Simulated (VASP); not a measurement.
# AlSi11N15 (a cell with a defect) in VASP: further runs, part 2 of 2

VASP 6.6.1.

## 3. Single point, PBE, collinear spin

Input file INCAR:

```
SYSTEM = AlSi11N15
ALGO = Normal
EDIFF = 1E-6
ENCUT = 520
GGA = PE
GGA_COMPAT = .FALSE.
ISIF = 2
ISMEAR = -1
ISPIN = 2
LASPH = .TRUE.
LCHARG = .FALSE.
LORBIT = 11
LREAL = .FALSE.
LWAVE = .FALSE.
MAGMOM = 0 0 0 0 0 0 0 0.02 0 0 0.03 0 0 0.03 0.03 0.03 0.02 0.02 0.03 0 0.03 0.01 0.02 0.02 0.04 0.03 0.01
NBANDS = 84
NELECT = 121.0
NELM = 200
NUPDOWN = 1.0
PREC = Accurate
SIGMA = 0.01
```

Input file KPOINTS:

```
k-points
0
G
  1 1 1
  0 0 0
```

Input file POSCAR:

```
AlSi11N15
1.0
    7.6633883346      0.0000000000      0.0000000000
   -3.8316941673      6.6366889768      0.0000000000
    0.0000000000      0.0000000000      5.8522779955
Si N Al
11 15 1
Direct
    0.2368249765      0.8262343931      0.3715623011
    0.4009060954      0.2306481190      0.1254541818
    0.8219686830      0.5895705572      0.1250309311
    0.1757801564      0.4083739095      0.3671746743
    0.5894983678      0.7618753357      0.3692499395
    0.7682103436      0.1752016083      0.1248494187
    0.2360985171      0.8257202229      0.8747552352
    0.8489880729      0.6282174920      0.6236782010
    0.1767471494      0.4087800211      0.8791431205
    0.5894810113      0.7627350263      0.8762753319
    0.7830979552      0.1574495952      0.6229519337
    0.3339512698      0.6662429837      0.3686224342
    0.6628663145      0.3296518830      0.1303300140
    0.9715823124      0.6693855244      0.3696306423
    0.3013402175      0.9696610252      0.1232651252
    0.6733309017      0.7016055351      0.1225859494
    0.3296849802      0.3073092894      0.3626591888
    0.0264194099      0.3356576028      0.1226245579
    0.7025223129      0.0261446750      0.3723772732
    0.3340261541      0.6665227653      0.8723584843
    0.9699559313      0.6674704289      0.8789244473
    0.2973530584      0.9585352077      0.6236332197
    0.6710246439      0.6992793015      0.6233366645
    0.3343296666      0.3106877011      0.8867453520
    0.0336432261      0.3316885732      0.6236139392
    0.7010488889      0.0283083249      0.8749613614
    0.3795612653      0.2223875656      0.6242326317
```

Potentials or basis: VASP PAW PBE potentials, release 64 (Si, N, Al).

Run with:

```sh
$ cat potpaw_PBE.64/Si/POTCAR potpaw_PBE.64/N/POTCAR potpaw_PBE.64/Al/POTCAR > POTCAR
$ mpirun -np 1 vasp_gam > vasp.out
```

Wall time 2.8 min (1 thread of Intel Xeon (Emerald Rapids), shared host); peak memory 0.54 GiB.

Results (log left out):

- Free energy: -218.1620 eV
- Largest force: 0.797 eV/Å
- Net moment: 1.00 μB per cell
- Site moments: Si +0.00, -0.00, +0.04, +0.05 (each value once); N +0.00, -0.00, +0.03, +0.01, +0.02, +0.04 (each value once); Al +0.01 μB
- Valence electrons inside the program's atomic spheres: Si 1.63, 1.65, 1.62, 1.61 (each value once); N 3.98, 3.92, 3.94, 3.95, 3.97, 3.93, 3.96 (each value once); Al 0.83

Forces on the atoms (eV/Å):
```
Si  -0.013  0.341  0.291
Si  -0.239  0.241 -0.110
Si   0.148  0.143 -0.089
Si  -0.354 -0.168  0.135
Si   0.371 -0.250  0.146
Si   0.201 -0.152 -0.135
Si  -0.019  0.337 -0.204
Si   0.205 -0.125  0.087
Si  -0.286 -0.207 -0.127
Si   0.378 -0.195 -0.097
Si  -0.114 -0.041  0.128
N   -0.042  0.018  0.077
N    0.032 -0.026 -0.105
N   -0.523 -0.110  0.591
N    0.033 -0.580 -0.026
N   -0.445  0.302  0.049
N    0.352 -0.338  0.183
N    0.289  0.161  0.062
N    0.084  0.695  0.307
N   -0.063  0.012  0.106
N   -0.430 -0.052 -0.646
N   -0.110 -0.706 -0.057
N   -0.313  0.387 -0.060
N    0.263 -0.361 -0.222
N    0.495 -0.079 -0.050
N    0.124  0.530 -0.298
Al  -0.023  0.225  0.065
```

Caveat: the k points lie up to 1.07 Å⁻¹ apart, too coarse for converged energies, forces and pressures; the cell carries a net charge on a neutralising background, which shifts energy and pressure; the cell is charged against a uniform background, so pressure and absolute levels hang on convention; the total moment is fixed, so each spin has its own Fermi level and the state may be an excited one.

## 4. Single point, PBE

Input file INCAR:

```
SYSTEM = AlSi11N15
PREC = Accurate
ENCUT = 520
EDIFF = 1E-6
ISMEAR = -1
SIGMA = 0.01
LREAL = .FALSE.
LASPH = .TRUE.
NELM = 120
ALGO = Normal
ISIF = 2
LWAVE = .FALSE.
LCHARG = .FALSE.
GGA = PE
NBANDS = 80
GGA_COMPAT = .FALSE.
```

Input file KPOINTS:

```
Automatic mesh
0
Gamma
  1 1 1
  0.25 0.25 0.25
```

Input file POSCAR:

```
AlSi11N15
1.0
    7.6633883346      0.0000000000      0.0000000000
   -3.8316941673      6.6366889768      0.0000000000
    0.0000000000      0.0000000000      5.8522779955
Si N Al
11 15 1
Direct
    0.2310826772      0.8234109466      0.3732446321
    0.3990322669      0.2290371894      0.1243676550
    0.8228988611      0.5920279004      0.1238432943
    0.1778302129      0.4076548995      0.3691609572
    0.5941595582      0.7686225980      0.3720049738
    0.7690033399      0.1764083244      0.1235346356
    0.2307044655      0.8231856044      0.8712042247
    0.8261287150      0.5864046008      0.6229467954
    0.1787024621      0.4082701340      0.8753362835
    0.5943208810      0.7695754855      0.8714477053
    0.7720298434      0.1819555338      0.6221885255
    0.3356363799      0.6675481546      0.3674739194
    0.6623879681      0.3309042818      0.1263559106
    0.9674327254      0.6621462798      0.3710730358
    0.2942217299      0.9667512259      0.1224818807
    0.6784387650      0.7101994754      0.1216300660
    0.3321546082      0.3063232637      0.3648646717
    0.0291918744      0.3329393418      0.1216640807
    0.7009645463      0.0330539690      0.3754357737
    0.3358080162      0.6680397290      0.8714890665
    0.9665682240      0.6613002887      0.8760649478
    0.2979110541      0.9601928189      0.6226473088
    0.6729257402      0.6976986445      0.6224355546
    0.3366347711      0.3101123956      0.8836144591
    0.0335805407      0.3339149031      0.6226921377
    0.6991931278      0.0346904718      0.8706084574
    0.4077298790      0.2335695037      0.6236981965
```

Run with:

```sh
$ cat potpaw_PBE.64/Si/POTCAR potpaw_PBE.64/N/POTCAR potpaw_PBE.64/Al/POTCAR > POTCAR
$ mpirun -np 1 vasp_std > vasp.out
```

Run time: 4.5 min. Hardware: 1 thread of Intel Xeon 8481C, shared host; peak memory 0.48 GiB.

Results (log left out):

```
Free energy            : -215.7127 eV
Pressure               : 0.2 GPa
Largest force          : 0.330 eV/Å
Band gap on the k mesh : 3.10 eV
```

Forces in eV/Å, atoms in the order of the input:
```
Si   0.050 -0.041 -0.002
Si  -0.070  0.125 -0.041
Si  -0.073 -0.033 -0.057
Si  -0.011  0.007  0.018
Si   0.047 -0.012  0.066
Si   0.095  0.026 -0.061
Si   0.019 -0.050  0.089
Si   0.095 -0.004  0.072
Si   0.068 -0.030 -0.023
Si   0.035  0.018  0.004
Si   0.083  0.055  0.101
N   -0.073  0.012  0.081
N    0.047  0.040 -0.032
N   -0.014 -0.009  0.210
N    0.012 -0.098 -0.015
N   -0.001 -0.020  0.060
N    0.076  0.031 -0.205
N   -0.107 -0.101  0.086
N   -0.060  0.110 -0.227
N   -0.072 -0.010  0.090
N    0.058  0.035 -0.323
N   -0.009  0.079 -0.049
N   -0.109  0.022 -0.065
N   -0.094 -0.043  0.073
N   -0.049 -0.036 -0.031
N    0.051 -0.065  0.146
Al   0.008 -0.010  0.036
```

Stress tensor (GPa, compression positive):
```
-0.02 -0.43 -0.02
-0.43 -0.89 -0.05
-0.02 -0.05  1.39
```

Levels at points of the mesh, in eV from the valence-band top:
```
           k point  band 58  band 59  band 60  band 61  band 62  band 63  band 64  band 65
(0.25, 0.25, 0.25)    -0.48    -0.36    -0.12     0.00     3.11     4.15     4.87     5.51
```

## 5. Single point, PBE

Input file INCAR:

```
SYSTEM = AlSi11N15
ALGO = Normal ; EDIFF = 1E-6
ENCUT = 520 ; GGA = PE
GGA_COMPAT = .False. ; ISIF = 2
ISMEAR = -1 ; LASPH = .True.
LCHARG = .True. ; LELF = .True.
LREAL = .False. ; LVHAR = .True.
LWAVE = .False. ; NBANDS = 80
NELM = 120 ; PREC = Accurate
SIGMA = 0.01
```

Input file KPOINTS:

```
k-points
0
Gamma
  1 1 1
  0 0 0
```

POSCAR is that of step 4.

Run with:

```sh
$ cat potpaw_PBE.64/Si/POTCAR potpaw_PBE.64/N/POTCAR potpaw_PBE.64/Al/POTCAR > POTCAR
$ mpirun -np 1 vasp_gam > vasp.out
```

It took 91 s on 1 thread of Intel Xeon 8481C, shared host; peak memory 0.41 GiB.

Results (log left out):

```
Free energy   : -212.0311 eV
Pressure      : 0.4 GPa
Largest force : 0.949 eV/Å
```

Forces on the atoms (eV/Å):
```
Si   0.064  0.427  0.105
Si  -0.341  0.061 -0.058
Si   0.089  0.336 -0.080
Si  -0.388 -0.167 -0.010
Si   0.400 -0.255  0.031
Si   0.395 -0.223 -0.086
Si   0.041  0.418 -0.015
Si   0.136  0.034  0.089
Si  -0.320 -0.196  0.008
Si   0.386 -0.241  0.038
Si  -0.078 -0.210  0.117
N   -0.072  0.018  0.114
N   -0.011 -0.034 -0.030
N   -0.476 -0.237  0.725
N   -0.041 -0.550 -0.020
N   -0.393  0.356  0.070
N    0.414 -0.236  0.219
N    0.301  0.071  0.088
N    0.013  0.695  0.292
N   -0.072  0.004  0.081
N   -0.406 -0.191 -0.836
N   -0.082 -0.497 -0.055
N   -0.194  0.209 -0.076
N    0.278 -0.273 -0.348
N    0.297 -0.059 -0.041
N    0.092  0.536 -0.368
Al  -0.032  0.205  0.045
```

Stress tensor (GPa, compression positive):
```
-3.24 -0.56 -0.02
-0.56 -3.80 -0.05
-0.02 -0.05  8.36
```

Levels at points of the mesh, in eV from the Fermi level:
| k point | band 57 | band 58 | band 59 | band 60 | band 61 | band 62 | band 63 | band 64 | band 65 | band 66 |
| --- | --- | --- | --- | --- | --- | --- | --- | --- | --- | --- |
| (0.00, 0.00, 0.00) | -1.30 | -1.17 | -0.86 | -0.37 | -0.26 | 2.65 | 3.58 | 4.19 | 4.48 | 4.58 |

Caveat: the k points lie up to 1.07 Å⁻¹ apart, too coarse for converged energies, forces and pressures.

## 6. The runs side by side

| level | potentials or basis | k mesh | gap on the mesh (eV) | pressure (GPa) | largest force (eV/Å) |
| --- | --- | --- | --- | --- | --- |
| LDA | VASP PAW LDA potentials, release 64 (Si, N, Al) | 1 × 1 × 1, shifted | 3.06 | -7.3 | 0.32 |
| PBE | VASP PAW PBE potentials, release 64 (Si, N, Al) | 1 × 1 × 1, shifted | 3.10 | 0.2 | 0.33 |
| PBE | VASP PAW PBE potentials, release 64 (Si, N, Al) | 1 × 1 × 1 | - | 0.4 | 0.95 |

Alike in all rows: task single point; no spin polarisation; cell as given; cutoff (eV) 520; smearing fermi-dirac 0.01 eV.

Caveats: some runs use coarse meshes.

Absolute energies hang on the potentials; compare differences alone.
